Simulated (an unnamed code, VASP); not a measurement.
**BN: VASP beside the unnamed code**

One calculation is typed for both programs; each brings its own data sets. How far apart do they land? The structure shown is the end of the unnamed-code relaxation below.

Main program and level: unnamed code; plane waves, with VASP 6.6.1 beside it; PBE.

**1. The starting structure**

Symmetry: I-4m2, No. 119, tetragonal system. Conventional cell: a = 2.486 Å, b = 2.486 Å, c = 3.670 Å, α = 90.00°, β = 90.00°, γ = 90.00°. Nearest to B lie 4 N at 1.54 Å. Nearest to N lie 4 B at 1.54 Å. Farther neighbours and most contacts between anions are not listed.

**2. The unnamed code: relaxation, PBE**

The unnamed code runs on its PAW soft_1 files.

This run makes the geometry at which the two programs are then compared.

File input.yaml:

```yaml
crystal:
  lattice:
    - [0.0, 1.7576815454, 1.8275021272]
    - [1.7576815454, 0.0, 1.8275021272]
    - [1.7576815454, 1.7576815454, 0.0]
  atoms:
    - { symbol: B, position: [0.0, 0.0, 0.0] }
    - { symbol: "N", position: [0.25, 0.25, 0.25] }
  conventional_axes: [[-1, 1, 1], [1, -1, 1], [1, 1, -1]]
kpoints:
  mp_grid: { grid: [12, 12, 12] }
hamiltonian:
  xc: pbe
  pseudopotentials: { kind: paw, paw: { folder: soft_1 } }
scf:
  occupations: { method: fixed }
output:
  forces: true
  stress: true
  eigenvalues: true
relax:
  adjacent_minimum: "off"
  f_tol: 0.001
  max_steps: 60
  cell: { stress_tol: 0.01, fix: [a, b, gamma] }
```

Started as:

```bash
$ dft run input.yaml --threads 4 --pin off --max-ram 10240MiB --backend cpu --events-out ev --progress --plain --runs-dir out
```

Numbers of over 12 decimals in the logs are rounded to 6 here.

The program printed:

```text
Engine: dft, x86_64-unknown-linux-gnu
Pseudopotentials: kind: paw
Pseudopotential: B, paw, valence charge 3, recommended cutoff 420 eV (normal), soft_1/B.paw
Pseudopotential: N, paw, valence charge 5, recommended cutoff 420 eV (normal), soft_1/N.paw
Functional definition: PBE
  parameter kappa = 0.804
  parameter beta = 0.066725
  exchange = pbe_x(kappa = kappa, mu = beta*pi^2/3)
  correlation = pbe_c(beta = beta)
Crystal: 2 atoms, lattice volume = 11.292 Å³
Basis set: ecut = 420 eV, 215 PW (Γ), exchange–correlation on 36×36×36 points (8 copies of the dense FFT grid, shifted against one another)
Bands: 8, of which v1, the nominal top of the filled ones, is band 4 counted from 1 (3 counted from 0)
Symmetry: 8 space group operations
Space group: I-4m2 (ITA 119), of the structure as read, at distance tolerance 2.2e-5 Å
k-points: 163 of 1728 (time reversal used)
Non-local potential: B, projectors of the file, l = 0: 2, l = 1: 2, l = 2: 1
Non-local potential: N, projectors of the file, l = 0: 2, l = 1: 2, l = 2: 1
PAW form: soft (Blöchl's): semilocal exchange-correlation on the pseudo side does not see the compensation charge
PAW one-centre angular grid: B, 110 points (default); XC on 64 Gauss nodes
PAW one-centre angular grid: N, 110 points (default); XC on 64 Gauss nodes
Initial density: superposition of atomic densities (chi_scale 0.1, normalization cell, long waves kept (reshape's long-wave potential 0.00 eV rms))
Initial wavefunctions: pseudopotential atomic-orbital guess
Functional: x = pbe(κ = 0.804, μ = 0.219515), c = pbe(β = 0.066725)
SCF iter   1: F=—  HF=-542.940066 eV  |F-HF|=—  |Δ(HF+E_count)|=         —  Δρ=1.56e-1  dr2=2.17e0  ethr=3.10e-3  ⟨swp⟩=3.9  Hψ=7378  notcnv=0  defer=285
preconditioner: auto → none  [insulator: Δε(μ)=5.504 eV  Ē_g=20.980 eV  n_scr=0 (ndim 8)  ℏωp=31.3 eV  f_vac=0.000  ε∞_Penn≈3.2]
SCF iter   2: F=—  HF=-542.273107 eV  |F-HF|=—  |Δ(HF+E_count)|=   6.67e-1  Δρ=6.57e-2  dr2=2.64e-1  ethr=3.10e-3  ⟨swp⟩=2.0  Hψ=3833  notcnv=0  defer=47
SCF iter   3: F=—  HF=-542.220488 eV  |F-HF|=—  |Δ(HF+E_count)|=   5.26e-2  Δρ=2.38e-2  dr2=3.72e-2  ethr=3.10e-3  ⟨swp⟩=2.9  Hψ=2042  notcnv=0  defer=298
SCF iter   4: F=—  HF=-542.217310 eV  |F-HF|=—  |Δ(HF+E_count)|=   3.18e-3  Δρ=2.97e-3  dr2=3.38e-4  ethr=4.65e-4  ⟨swp⟩=3.0  Hψ=2285  notcnv=0  defer=323
SCF iter   5: F=—  HF=-542.217456 eV  |F-HF|=—  |Δ(HF+E_count)|=   1.45e-4  Δρ=2.59e-4  dr2=3.48e-6  ethr=4.23e-6  ⟨swp⟩=3.0  Hψ=2135  notcnv=0  defer=324
SCF iter   6: F=—  HF=-542.217456 eV  |F-HF|=—  |Δ(HF+E_count)|=   5.17e-8  Δρ=1.82e-5  dr2=9.17e-9  ethr=1.25e-9  ⟨swp⟩=4.9  Hψ=7962  notcnv=0
SCF iter   7: F=-542.217456 eV  HF=-542.217456 eV  |F-HF|=1.19e-10  |Δ(HF+E_count)|=   1.72e-8  Δρ=1.69e-6  dr2=2.69e-10  ethr=1.15e-10  ⟨swp⟩=1.2  Hψ=3932  notcnv=0
SCF 1 converged in 7 iterations: F = -542.217456 eV  dr2 = 2.69e-10
  greatest PAW one-centre occupation: 0.793 electrons in one spin orbital (limit 2), on the N atom at site 1 (counted from 0), in its partial waves of l = 0
relax step   1: F+E_penalty+E_count = -542.21745576 eV  Δ(F+E_penalty+E_count) = +0.000e0 eV  max|allowed force component| = 3.053e-16 eV/Å  Δτ_max = 0.0000 Å  P = +21.383 GPa  Ω = 11.292 Å³  fix = [a, b, gamma]  reactions: a +30.183, b +30.183 GPa  (7 SCF iters, dr2 threshold 1.00e-7 eV, accepted)
[...]
relax step   2: F+E_penalty+E_count = -542.21783668 eV  Δ(F+E_penalty+E_count) = -3.809e-4 eV  max|allowed force component| = 1.874e-16 eV/Å  Δτ_max = 0.0000 Å  P = +19.989 GPa  Ω = 11.327 Å³  energy of the carried Pulay correction = -1.327e-4 eV  fix = [a, b, gamma]  reactions: a +29.503, b +29.503 GPa  (4 SCF iters, dr2 threshold 2.00e-7 eV, accepted)
[...]
relax step   3: F+E_penalty+E_count = -542.21782737 eV  Δ(F+E_penalty+E_count) = +9.312e-6 eV  max|allowed force component| = 1.162e-16 eV/Å  Δτ_max = 0.0000 Å  P = +19.522 GPa  Ω = 11.338 Å³  energy of the carried Pulay correction = -1.778e-4 eV  fix = [a, b, gamma]  reactions: a +29.279, b +29.279 GPa  (3 SCF iters, dr2 threshold 2.00e-7 eV, accepted)
[...]
relax step   4: F+E_penalty+E_count = -542.21802179 eV  Δ(F+E_penalty+E_count) = -1.944e-4 eV  max|allowed force component| = 1.162e-16 eV/Å  Δτ_max = 0.0000 Å  P = +19.555 GPa  Ω = 11.338 Å³  fix = [a, b, gamma]  reactions: a +29.299, b +29.299 GPa  stress off target by 6.68e-2 GPa on what of the cell is left free  SCF on the basis re-selected at this cell (its energy is not comparable with the rows above)  (5 SCF iters)
[...]
relax step   5: F+E_penalty+E_count = -542.21801878 eV  Δ(F+E_penalty+E_count) = +3.008e-6 eV  max|allowed force component| = 1.527e-16 eV/Å  Δτ_max = 0.0000 Å  P = +19.523 GPa  Ω = 11.339 Å³  energy of the carried Pulay correction = -3.180e-6 eV  fix = [a, b, gamma]  reactions: a +29.284, b +29.284 GPa  (2 SCF iters, dr2 threshold 1.12e-8 eV, accepted)
[...]
relax step   6: F+E_penalty+E_count = -542.21802382 eV  Δ(F+E_penalty+E_count) = -5.040e-6 eV  max|allowed force component| = 1.214e-16 eV/Å  Δτ_max = 0.0000 Å  P = +19.523 GPa  Ω = 11.339 Å³  fix = [a, b, gamma]  reactions: a +29.284, b +29.284 GPa  stress off target by 8.93e-4 GPa on what of the cell is left free  SCF on the basis re-selected at this cell (its energy is not comparable with the rows above)  (5 SCF iters)
basis re-selected at this cell: Δ(F+E_penalty+E_count) = -5.040e-6 eV, ΔP = +0.000 GPa vs the last step (what re-selecting the basis moved, of the pressure what is left beyond the Pulay correction that the steps carried, after the strain that the cell walked since its last selection, with what the two solves' SCF thresholds leave and, on support functions, any second-order correction that the steps lacked; it is no m [...]
SCF converged after 5 iterations
Free energy (F): -542.218024 eV
Harris-Foulkes:  -542.218024 eV  (|F-HF|=0.00e0)
Internal energy: -542.218024 eV  (E = F + TS)
E sigma→0 (E₀):  -542.218024 eV
Fermi energy:    11.997217 eV
--- Per-component energies (eV) ---
  E_band       = 30.092385
  E_kinetic    = 186.063376
  E_local      = -154.462961  (includes V_loc(G=0)·N_el)
  E_nonlocal   = 42.360524
  E_hartree    = 47.925687
  E_xc         = -93.815646
  E_vxc        = -116.062097  (∫ρ·V_xc dr)
  E_paw        = -206.917673  (= ΣΔE_a)
  E_vpaw       = -23.658772  (= ΣTr[D̂ρ^β])
  E_aug_tail   = 0.000942  (compensation charges beyond the density's cutoff)
  E_ewald      = -363.372273
  E_smearing   = -0.000000  (= −TS)
  E_closure    = 0.000000  (closes the sum)
  Σ components = -542.218024   (vs F -542.218024, Δ=0.00e0)
--- Forces (eV/Å), atoms counted from 1 ---
  atom   1  B      0.00000000    -0.00000000    -0.00000000
  atom   2  N     -0.00000000     0.00000000     0.00000000
  max |Σ_I F_I| component: 2.15e-16 eV/Å
--- Stress (GPa, compression-positive) ---
       29.283995      -0.000000       0.000000
        0.000000      29.283995       0.000000
       -0.000000       0.000000       0.000893
  P = ⅓ Tr σ = 19.5230 GPa (195.230 kbar)
--- Band table (eV; the first three rows and the last of 163) ---
  k-point 0: bands = ["-8.8633", "11.5261", "11.9972", "11.9972", "20.7735", "20.7735", "21.0840", "22.8147"]
  k-point 1: bands = ["-8.6883", "10.8427", "11.5387", "11.8252", "20.9472", "21.0657", "21.4368", "23.3550"]
  k-point 2: bands = ["-8.1693", "8.7377", "10.9863", "11.4090", "21.2783", "21.7632", "22.1063", "24.6519"]
  k-point 162: bands = ["-3.3693", "2.2327", "7.1429", "7.1429", "16.8868", "21.9957", "30.3023", "30.3023"]
--- Relaxed structure (4 steps of the walk, 4 accepted, 2 SCFs on fresh bases) ---
  F+E_penalty+E_count = -542.21802382 eV   max|allowed force component| = 1.214e-16 eV/Å   (the final SCF, on the basis selected at the relaxed cell)
  cell:  # Å, volume = 11.3393 Å³
    - [-2.1262037698681685e-19, 1.7576815454, 1.835163]
    - [1.7576815454, 0, 1.835163]
    - [1.7576815454, 1.7576815454, -2.0449711507494077e-19]
  atoms:
    - { symbol: B, position: [0, 0, 0] }
    - { symbol: N, position: [0.25, 0.25, 0.25] }
```

Run time: 8.7 s. Hardware: 4 threads of Intel Xeon at 2.50GHz (Skylake/Cascade Lake), shared host; peak memory 0.33 GiB.

**3. VASP: single point, PBE, pair 1**

The same cell, functional and mesh now go to VASP, with its own data sets.

Lines of VASP's logs that name or quote its potential files are left out.

File INCAR:

```
SYSTEM = BN
PREC = Accurate
ENCUT = 600
EDIFF = 1E-06
NELM = 120
ISMEAR = 0
SIGMA = 0.01
LREAL = .FALSE.
ALGO = Normal
GGA = PE
NBANDS = 10
LORBIT = 11
LWAVE = .FALSE.
LCHARG = .FALSE.
ISIF = 2
LASPH = .TRUE.
GGA_COMPAT = .FALSE.
EFERMI = MIDGAP
```

File POSCAR:

```
BN
1.0
    0.0000000000      1.7576815454      1.8351625836
    1.7576815454      0.0000000000      1.8351625836
    1.7576815454      1.7576815454      0.0000000000
B N
1 1
Direct
    0.0000000000      0.0000000000      0.0000000000
    0.2500000000      0.2500000000      0.2500000000
```

File KPOINTS:

```
Automatic mesh
0
Gamma
12 12 12
0 0 0
```

PAW data sets: B and N (PBE family, release 64).

Started as:

```bash
$ mpirun -np 1 vasp_std
```

The program printed:

```text
[banner, memory and clock lines left out]
running    1 mpi-ranks, on    1 nodes
 distrk:  each k-point on    1 cores,    1 groups
 distr:  one band on    1 cores,    1 groups

 POSCAR found type information on POSCAR B N
 POSCAR found :  2 types and       2 ions
 LDA part: xc-table for (Slater+PW92), standard interpolation
 POSCAR, INCAR and KPOINTS ok, starting setup
 FFT: planning ... GRIDC
 FFT: planning ... GRID_SOFT
 FFT: planning ... GRID
 WAVECAR not read
 entering main loop
       N       E                     dE             d eps       ncg     rms          rms(c)
DAV:   1     0.160610427537E+02    0.16061E+02   -0.55510E+03  3276   0.897E+02
DAV:   2    -0.177538596618E+02   -0.33815E+02   -0.32798E+02  4022   0.200E+02
DAV:   3    -0.184204117973E+02   -0.66655E+00   -0.66492E+00  3808   0.242E+01
DAV:   4    -0.184214833178E+02   -0.10715E-02   -0.10714E-02  3598   0.990E-01
DAV:   5    -0.184214842570E+02   -0.93925E-06   -0.93924E-06  3724   0.314E-02    0.692E+00
DAV:   6    -0.174905475580E+02    0.93094E+00   -0.29956E+00  4092   0.116E+01    0.340E+00
DAV:   7    -0.174049910442E+02    0.85557E-01   -0.11669E-01  3618   0.302E+00    0.195E+00
DAV:   8    -0.173894761045E+02    0.15515E-01   -0.39607E-02  3736   0.158E+00    0.218E-01
DAV:   9    -0.173897119858E+02   -0.23588E-03   -0.77273E-04  3500   0.273E-01    0.821E-02
DAV:  10    -0.173897846858E+02   -0.72700E-04   -0.10819E-04  3606   0.100E-01    0.154E-02
DAV:  11    -0.173897892373E+02   -0.45515E-05   -0.76768E-06  3808   0.247E-02    0.929E-03
DAV:  12    -0.173897892584E+02   -0.21022E-07   -0.13736E-06  2098   0.929E-03
   1 F= -.17389789E+02 E0= -.17389789E+02  d E =0.000000E+00
```

OUTCAR, selected parts (step 3):

```text
ion  position               nearest neighbor table
   1  0.000  0.000  0.000-   2 1.54   2 1.54   2 1.54   2 1.54
   2  0.250  0.250  0.250-   1 1.54   1 1.54   1 1.54   1 1.54

  LATTYP: Found a body centered tetragonal cell.
 ALAT       =     2.4857370798
 C/A-ratio  =     1.4765540559

 Subroutine GETGRP returns: Found  8 space group operations
 (whereof  8 operations were pure point group operations)

The static configuration has the point symmetry D_2d.

 Found    163 irreducible k-points:

   k-points           NKPTS =    163   k-points in BZ     NKDIM =    163   number of bands    NBANDS=     10

   dimension x,y,z NGX =    20 NGY =   20 NGZ =   20
   dimension x,y,z NGXF=    40 NGYF=   40 NGZF=   40

   ENCUT  =  600.0 eV  44.10 Ry    6.64 a.u.   5.08  5.08  4.96*2*pi/ulx,y,z

   NELECT =       8.0000    total number of electrons

 k-points in reciprocal lattice and weights: Automatic mesh
   0.00000000  0.00000000  0.00000000       0.001
   0.08333333 -0.00000000  0.00000000       0.005
   0.16666667 -0.00000000  0.00000000       0.005
   0.25000000  0.00000000  0.00000000       0.005
   0.33333333 -0.00000000  0.00000000       0.005
   0.41666667 -0.00000000  0.00000000       0.005
   0.50000000  0.00000000  0.00000000       0.002
   0.08333333  0.08333333  0.00000000       0.001
   0.16666667  0.08333333  0.00000000       0.005
[...]
-0.33333333  0.16666667  0.50000000       0.002
  -0.25000000  0.25000000  0.50000000       0.001

 average (electrostatic) potential at core
       1 -23.9140       2 -59.9014

 E-fermi :  10.1213

 k-point     1 :       0.0000    0.0000    0.0000
  band No.  band energies     occupation
      1     -12.7850      2.00000
      2       7.6024      2.00000
      3       8.0730      2.00000
      4       8.0730      2.00000
      5      16.8435      0.00000
      6      16.8435      0.00000
      7      17.1549      0.00000
      8      18.9220      0.00000
      9      33.4548      0.00000
    ...

 k-point     2 :       0.0833   -0.0000    0.0000
  band No.  band energies     occupation
      1     -12.6102      2.00000
      2       6.9196      2.00000
      3       7.6154      2.00000
      4       7.9016      2.00000
      5      17.0201      0.00000
      6      17.1364      0.00000
      7      17.5098      0.00000
      8      19.4571      0.00000
      9      32.6802      0.00000
    ...

 k-point     3 :       0.1667   -0.0000    0.0000
  band No.  band energies     occupation
      1     -12.0918      2.00000
      2       4.8141      2.00000
      3       7.0631      2.00000
      4       7.4859      2.00000
      5      17.3559      0.00000
      6      17.8346      0.00000
      7      18.1819      0.00000
      8      20.7443      0.00000
      9      31.3945      0.00000
    ...

  Total        2.0979151      2.0979151      0.0254207      0.0000000     -0.0000000     -0.0000000
  in kB      296.4241314    296.4241314      3.5918131      0.0000000     -0.0000000     -0.0000000
  external PRESSURE =     198.8133586 kB  Pullay stress =       0.0000000 kB

  energy-cutoff  :      600.00
  volume of cell :       11.34
      direct lattice vectors                 reciprocal lattice vectors
     0.000000000  1.757681545  1.835162584    -0.284465637  0.284465637  0.272455424
     1.757681545  0.000000000  1.835162584     0.284465637 -0.284465637  0.272455424
     1.757681545  1.757681545  0.000000000     0.284465637  0.284465637 -0.272455424

 POSITION                                       TOTAL-FORCE (eV/Angst)
 -----------------------------------------------------------------------------------
      0.00000      0.00000      0.00000         0.000000      0.000000      0.000000
      0.87884      0.87884      0.91758        -0.000000     -0.000000     -0.000000
 -----------------------------------------------------------------------------------
    total drift:                               -0.000001     -0.000001      0.000002

  FREE ENERGIE OF THE ION-ELECTRON SYSTEM (eV)
  ---------------------------------------------------
  free  energy   TOTEN  =       -17.3897892584 eV

  energy  without entropy=      -17.3897892584  energy(sigma->0) =      -17.38978926

 total charge
# of ion       s       p       d       tot
------------------------------------------
    1        0.692   1.415   0.000   2.107
    2        1.215   2.793   0.000   4.008
--------------------------------------------------
tot          1.907   4.208   0.000   6.115

[... 3 further parts left out ...]
```

The run ends at a pressure of 19.88 GPa.

**4. Side by side**

Known differences besides the potentials themselves: fixed occupations in the unnamed code, narrow Gaussian smearing in VASP; the cutoff is 420 eV in the unnamed code and 600 eV in VASP; the unnamed code's pressure holds a Pulay correction, VASP's none. Total energies have different zeros and are not compared.

The two programs side by side:

```csv
quantity,unnamed code,VASP,difference
pressure (GPa),19.52,19.88,-0.36
gap on the k mesh (eV),4.104,4.096,+0.007
```

A gap on the mesh is an upper bound, since the band edges may lie between its points.

**5. The unnamed code: relaxation, PBE**

This run makes the geometry at which the two programs are then compared. The cell compared in this pair holds 12.09 Å³, against 11.34 Å³ for the pair before.

The structure compared here is the end of the unnamed-code relaxation.

input.yaml: that of step 2 with these lines changed.

```diff
@@ -2,5 +2,5 @@
   lattice:
-    - [0.0, 1.7576815454, 1.8275021272]
-    - [1.7576815454, 0.0, 1.8275021272]
-    - [1.7576815454, 1.7576815454, 0.0]
+    - [0.0, 1.8301632586, 1.8120428303]
+    - [1.8301632586, 0.0, 1.8120428303]
+    - [1.8301632586, 1.8301632586, 0.0]
   atoms:
```

Started as:

```bash
$ dft run input.yaml --threads 4 --pin off --max-ram 10240MiB --backend cpu --events-out ev --progress --plain --runs-dir out
```

The program printed:

```text
[...]
Crystal: 2 atoms, lattice volume = 12.139 Å³
Basis set: ecut = 420 eV, 259 PW (Γ), exchange–correlation on 36×36×36 points (8 copies of the dense FFT grid, shifted against one another)
Bands: 8, of which v1, the nominal top of the filled ones, is band 4 counted from 1 (3 counted from 0)
Symmetry: 8 space group operations
[...]
k-points: 163 of 1728 (time reversal used)
[...]
P = ⅓ Tr σ = -5.6144 GPa (-56.144 kbar)
--- Band table (eV; the first three rows and the last of 163) ---
[...]
--- Relaxed structure (4 steps of the walk, 4 accepted, 2 SCFs on fresh bases) ---
[...]
cell:  # Å, volume = 12.0864 Å³
    - [0, 1.8301632586, 1.804212]
    - [1.8301632586, 0, 1.804212]
    - [1.8301632586, 1.8301632586, 0]
  atoms:
    - { symbol: B, position: [0, 0, 0] }
    - { symbol: N, position: [0.25, 0.25, 0.25] }
[key lines of the parts left out:]
SCF converged after 5 iterations
Free energy (F): -542.273810 eV
Fermi energy:    10.892773 eV
```

It took 13 s on 4 threads of Intel Xeon at 2.50GHz (Skylake/Cascade Lake), shared host; peak memory 0.32 GiB.

**6. VASP: single point, PBE, pair 2**

The same cell, functional and mesh now go to VASP, with its own data sets.

INCAR is that of step 3.

File POSCAR:

```
BN
1.0
    0.0000000000      1.8301632586      1.8042117669
    1.8301632586      0.0000000000      1.8042117669
    1.8301632586      1.8301632586      0.0000000000
B N
1 1
Direct
    0.0000000000      0.0000000000      0.0000000000
    0.2500000000      0.2500000000      0.2500000000
```

KPOINTS is that of step 3.

Started as:

```bash
$ mpirun -np 1 vasp_std
```

The program printed:

```text
[... set-up lines as in an earlier step ...]
 entering main loop
       N       E                     dE             d eps       ncg     rms          rms(c)
DAV:   1     0.144730963343E+02    0.14473E+02   -0.54026E+03  3364   0.885E+02
DAV:   2    -0.177765917289E+02   -0.32250E+02   -0.31349E+02  3902   0.194E+02
DAV:   3    -0.183787212619E+02   -0.60213E+00   -0.60111E+00  3874   0.235E+01
DAV:   4    -0.183796273861E+02   -0.90612E-03   -0.90609E-03  3588   0.953E-01
[...]
DAV:  10    -0.174489232616E+02   -0.81274E-04   -0.11769E-04  3568   0.105E-01    0.148E-02
DAV:  11    -0.174489284742E+02   -0.52125E-05   -0.92028E-06  3828   0.266E-02    0.943E-03
DAV:  12    -0.174489285027E+02   -0.28536E-07   -0.16604E-06  2126   0.100E-02
   1 F= -.17448929E+02 E0= -.17448929E+02  d E =0.000000E+00
```

From OUTCAR (step 6):

```text
  Total       -0.6282940     -0.6282940      0.0075159      0.0000000      0.0000000      0.0000000
  in kB      -83.2868231    -83.2868231      0.9963097      0.0000000      0.0000000      0.0000000
  external PRESSURE =     -55.1924455 kB  Pullay stress =       0.0000000 kB

 POSITION                                       TOTAL-FORCE (eV/Angst)
 -----------------------------------------------------------------------------------
      0.00000      0.00000      0.00000        -0.000000     -0.000000      0.000000
      0.91508      0.91508      0.90211         0.000000      0.000000     -0.000000
 -----------------------------------------------------------------------------------
    total drift:                                0.000000      0.000000      0.000000

  FREE ENERGIE OF THE ION-ELECTRON SYSTEM (eV)
  ---------------------------------------------------
  free  energy   TOTEN  =       -17.4489285027 eV

  energy  without entropy=      -17.4489285027  energy(sigma->0) =      -17.44892850

[... 1 part as in an earlier step ...]

[... 2 further parts left out ...]
[key lines of the parts left out:]
E-fermi :   9.3044
```

The run ends at a pressure of -5.52 GPa.

**7. Comparison**

The two programs side by side:

```csv
quantity,unnamed code,VASP,difference
pressure (GPa),-5.61,-5.52,-0.10
gap on the k mesh (eV),4.192,4.186,+0.007
```

A gap on the mesh is an upper bound, since the band edges may lie between its points.

**8. What came out**

```
difference in gap on the k mesh (single point, PBE, pair 1) : 0.0073 eV
difference in gap on the k mesh (single point, PBE, pair 2) : 0.0066 eV
```

**Reading.** The difference in gap on the k mesh is 0.0073 eV (single point, PBE, pair 1), within the 0.08 eV picked in this series as the mark of a large difference. How closely two codes agree says nothing of how well the functional describes the real material.

[Lines on the potential files, build, host, timing and source positions are cut from VASP's logs without a mark.]

[Logs are printed without paths, hosts, clocks, repeated set-up lines and the standing remarks that a program may print on its own settings, such as how far it seeks lower states.]

[Hosts, paths, dates, database ids (printed as entryN), source tags and the programs' standing remarks are cut or masked in the printed files.]

[VASP runs that did not converge can be left out without a line of their own.]
